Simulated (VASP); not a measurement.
Wanted: the native input for a VASP 6.6.1 run.

```
Task                   : single point
Functional             : PBEsol
Potentials or basis    : VASP PAW PBE potentials, release 64 (Cs_sv, Tl_d, O)
Cutoff                 : 520 eV
k mesh                 : 8 × 8 × 2
Occupations            : fermi-dirac, width 0.02 eV
Spin                   : no spin polarisation
Dipole correction      : no
Further INCAR settings : ALGO = Normal; EDIFF = 1e-06; NBANDS = 44
```

The structure of CsTlO2 lies in POSCAR:

```
CsTlO2
1.0
    3.5275400268      0.0000000000      0.0000000000
   -1.7637700134      3.0549392761      0.0000000000
    0.0000000000      0.0000000000     13.2749739049
Cs Tl O
2 2 4
Direct
    0.3333333333      0.6666666667      0.7500000000
    0.6666666667      0.3333333333      0.2500000000
    0.0000000000      0.0000000000      0.0000000000
    0.0000000000      0.0000000000      0.5000000000
    0.3333333333      0.6666666667      0.4126570730
    0.3333333333      0.6666666667      0.0873429270
    0.6666666667      0.3333333333      0.5873429270
    0.6666666667      0.3333333333      0.9126570730
```

These files were run (other wordings do the same):

INCAR

```
SYSTEM = CsTlO2
PREC = Accurate
ENCUT = 520
EDIFF = 1E-6
ISMEAR = -1
SIGMA = 0.02
LREAL = .False.
LASPH = .True.
NELM = 60
ALGO = Normal
ISIF = 2
LWAVE = .False.
LCHARG = .True.
GGA = PS
LELF = .True.
LVHAR = .True.
NBANDS = 44
```

KPOINTS

```
Automatic mesh
0
Gamma
  8 8 2
  0 0 0
```

Potentials or basis: VASP PAW PBE potentials, release 64 (Cs_sv, Tl_d, O).

Run with:

```sh
$ cat potpaw_PBE.64/Cs_sv/POTCAR potpaw_PBE.64/Tl_d/POTCAR potpaw_PBE.64/O/POTCAR > POTCAR
$ mpirun -np 1 vasp_std > vasp.out
```

Results of the run:

```
Pressure               : 0.3 GPa
Largest force          : 0.008 eV/Å
Band gap on the k mesh : 1.12 eV, indirect (least direct gap 1.23 eV)
```

Caveat: the PAW data sets were made with another functional, which shifts forces and pressure a little; spin-orbit coupling is left out, which moves the levels of the heavy elements.

It took 3.8 min on 1 thread of AMD EPYC 7R13, on a shared host, peak memory 0.29 GiB.
